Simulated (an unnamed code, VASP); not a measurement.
# Al7Te10 (R32): VASP beside the unnamed code, part 2 of 2

Wanted: the spread between two codes on one cell, functional and k mesh. Of the first pair: The structure shown is the start of the unnamed-code relaxation below; VASP solves that cell, so the two are compared at the walk's first step.

VASP 6.6.1 and the unnamed code.

So far. Step 3 (VASP: single point, r2SCAN, start cell, pair 1): The run ends at a pressure of -0.04 GPa, with forces up to 0.028 eV/Å.

### 4. Side by side

Known differences besides the potentials themselves: VASP keeps PBE cores, the unnamed code makes them for the functional; the data sets hold 362 valence electrons in the unnamed code (on its PAW soft_1 files) and 162 in VASP; the cutoff is 500 eV in the unnamed code and 440 eV in VASP (PREC = Accurate, projectors in real space). Total energies have different zeros and are not compared.

The largest component of a force difference here is 11 meV/Å. VASP's last cycles still show a density residual of 4e-03, so its state may not be settled.

### 5. The unnamed code: relaxation, r2SCAN

This run makes the geometry at which the two programs are then compared.

The structure compared here is the end of the unnamed-code relaxation.

This is the run of step 2 again, met here at its other cell.

### 6. VASP: single point, r2SCAN, relaxed cell, pair 2

The same cell, functional, mesh and smearing now go to VASP, with its own data sets.

The input, INCAR:

```
SYSTEM = Al7Te10
PREC = Accurate
ENCUT = 550
EDIFF = 1E-06
NELM = 120
ISMEAR = -1
SIGMA = 0.01
LREAL = Auto
ALGO = Normal
METAGGA = R2SCAN
LASPH = .TRUE.
NBANDS = 104
LORBIT = 11
LWAVE = .FALSE.
LCHARG = .FALSE.
ISIF = 2
GGA_COMPAT = .FALSE.
EFERMI = MIDGAP
LMIXTAU = .TRUE.
KPAR = 4
```

The input, POSCAR:

```
Al7Te10
1.0
    7.3454117272      4.2408754547      6.0488576707
   -7.3454117272      4.2408754547      6.0488576707
    0.0000000000     -8.4817508594      6.0488577058
Al Te
14 20
Direct
    0.8878557772      0.8463979184      0.5779747573
    0.8463979184      0.5779747573      0.8878557772
    0.5779747573      0.8878557772      0.8463979184
    0.4220252427      0.1536020816      0.1121442228
    0.1536020816      0.1121442228      0.4220252427
    0.1121442228      0.4220252427      0.1536020816
    0.1643812213      0.7436896492      0.3450409111
    0.7436896492      0.3450409111      0.1643812213
    0.3450409111      0.1643812213      0.7436896492
    0.6549590889      0.2563103508      0.8356187787
    0.2563103508      0.8356187787      0.6549590889
    0.8356187787      0.6549590889      0.2563103508
    0.5717898925      0.5717898925      0.5717898925
    0.4282101075      0.4282101075      0.4282101075
    0.9237118377      0.4241679758      0.3274493250
    0.3274493250      0.9237118377      0.4241679758
    0.4241679758      0.3274493250      0.9237118377
    0.5758320242      0.0762881623      0.6725506750
    0.6725506750      0.5758320242      0.0762881623
    0.0762881623      0.6725506750      0.5758320242
    0.6912022654      0.7586126617      0.4394806977
    0.7586126617      0.4394806977      0.6912022654
    0.4394806977      0.6912022654      0.7586126617
    0.5605193023      0.2413873383      0.3087977346
    0.2413873383      0.3087977346      0.5605193023
    0.3087977346      0.5605193023      0.2413873383
    0.0797944157      0.5000000000      0.9202055843
    0.5000000000      0.9202055843      0.0797944157
    0.9202055843      0.0797944157      0.5000000000
    0.1797708411      1.0000000000      0.8202291589
    1.0000000000      0.8202291589      0.1797708411
    0.8202291589      0.1797708411      0.0000000000
    0.8286279925      0.8286279925      0.8286279925
    0.1713720075      0.1713720075      0.1713720075
```

The input, KPOINTS:

```
Automatic mesh
0
Gamma
3 3 3
0 0 0
```

PAW data sets: Al and Te (PBE family, release 64).

Started as:

```sh
> mpirun -np 4 vasp_std
```

Numbers of over 12 decimals in the logs are rounded to 6 here.

Output:

```text
[banner, memory and clock lines left out]
running    4 mpi-ranks, on    1 nodes
[...]
[... a notice as in an earlier step ...]

 LDA part: xc-table for (None), standard interpolation
 POSCAR, INCAR and KPOINTS ok, starting setup
[...]
entering main loop
       N       E                     dE             d eps       ncg     rms          rms(c)
DAV:   1     0.229389510249E+03    0.22939E+03   -0.60050E+04  1248   0.132E+03
DAV:   2    -0.563119487622E+03   -0.79251E+03   -0.75946E+03  1536   0.186E+02
DAV:   3    -0.641544381754E+03   -0.78425E+02   -0.77646E+02  1480   0.587E+01
DAV:   4    -0.644025709035E+03   -0.24813E+01   -0.24691E+01  1560   0.117E+01
[...]
DAV:  24    -0.621161553272E+03   -0.80409E-05   -0.58559E-05  1344   0.350E-02    0.509E-02
DAV:  25    -0.621161592255E+03   -0.38983E-04   -0.27707E-05  1408   0.220E-02    0.457E-02
DAV:  26    -0.621161592985E+03   -0.73022E-06   -0.46726E-06  1400   0.812E-03
   1 F= -.62116159E+03 E0= -.62116159E+03  d E =0.000000E+00
```

Parts of OUTCAR (step 6):

```text
  Total        0.1018560      0.1018560      0.0112021      0.0000000     -0.0000000      0.0000000
  in kB        0.1443447      0.1443447      0.0158750      0.0000000     -0.0000000      0.0000000
  external PRESSURE =       0.1015215 kB  Pullay stress =       0.0000000 kB

 POSITION                                       TOTAL-FORCE (eV/Angst)
 -----------------------------------------------------------------------------------
      0.30453      2.45252     13.98634         0.000572     -0.000616     -0.004641
      1.97168     -1.48998     13.98634        -0.000819     -0.000188     -0.004641
     -2.27620     -0.96253     13.98634         0.000247      0.000803     -0.004641
      1.97168      1.48998      4.16023        -0.000819      0.000188      0.004641
      0.30453     -2.45252      4.16023         0.000572      0.000616      0.004641
     -2.27620      0.96253      4.16023         0.000247     -0.000803      0.004641
     -4.25526      0.92446      7.57989         0.002599     -0.004436      0.001378
      2.92824      3.22293      7.57989        -0.005141     -0.000033      0.001378
      1.32702     -4.14739      7.57989         0.002542      0.004469      0.001378
      2.92824     -3.22293     10.56668        -0.005141      0.000033     -0.001378
     -4.25526     -0.92446     10.56668         0.002599      0.004436     -0.001378
      1.32702      4.14739     10.56668         0.002542     -0.004469     -0.001378
      0.00000      0.00000     10.37603         0.000000     -0.000000     -0.003855
      0.00000      0.00000      7.77055         0.000000      0.000000      0.003855
[...]
-----------------------------------------------------------------------------------
    total drift:                                0.000000     -0.000000      0.000000

  FREE ENERGIE OF THE ION-ELECTRON SYSTEM (eV)
  ---------------------------------------------------
  free  energy   TOTEN  =      -621.1615929849 eV

  energy  without entropy=     -621.1615929849  energy(sigma->0) =     -621.16159298

[... 1 part as in an earlier step ...]

[... 2 further parts left out ...]
[key lines of the parts left out:]
E-fermi :   4.6583
```

The run ends at a pressure of 0.01 GPa, with forces up to 0.019 eV/Å.

### 7. Comparison

What differs besides the data sets and the points named for the pairs above, as far as they apply: the data sets hold 362 valence electrons in the unnamed code (on its PAW soft_1 files) and 162 in VASP; the cutoff is 500 eV in the unnamed code and 550 eV in VASP (PREC = Accurate, projectors in real space); the unnamed code's pressure holds a Pulay correction, VASP's none. Total energies have different zeros and are not compared.

Compared:

```
              quantity  unnamed  VASP  difference
        pressure (GPa)    0.00   0.01       -0.01
gap on the k mesh (eV)   1.770  1.756      +0.014
```

The largest component of a force difference here is 17 meV/Å. A gap on the mesh is an upper bound, since the band edges may lie between its points. VASP's last cycles still show a density residual of 5e-03, so its state may not be settled.

### 8. Outcome

```json
{
 "r.m.s. force difference (single point, r2SCAN, start cell, pair 1)": "4.0 meV/Å",
 "difference in gap on the k mesh (single point, r2SCAN, relaxed cell, pair 2)": "0.014 eV"
}
```

**Reading.** The r.m.s. force difference is 4.0 meV/Å (single point, r2SCAN, start cell, pair 1), within the 12 meV/Å picked in this series as the mark of a large difference. The data sets hold unlike numbers of valence electrons (362 in the unnamed code and 162 in VASP), so part of the differences may come from the potentials. Such differences can come from data sets, numerical settings and the points named under the comparisons, not from the functional's error against experiment.

[Lines on the potential files, build, host, timing and source positions are cut from VASP's logs without a mark.]

[Logs are printed without paths, hosts, clocks, repeated set-up lines and the standing remarks that a program may print on its own settings, such as how far it seeks lower states.]

[Hosts, paths, dates, database ids (printed as entryN), source tags and the programs' standing remarks are cut or masked in the printed files.]

[VASP runs that did not converge can be left out without a line of their own.]
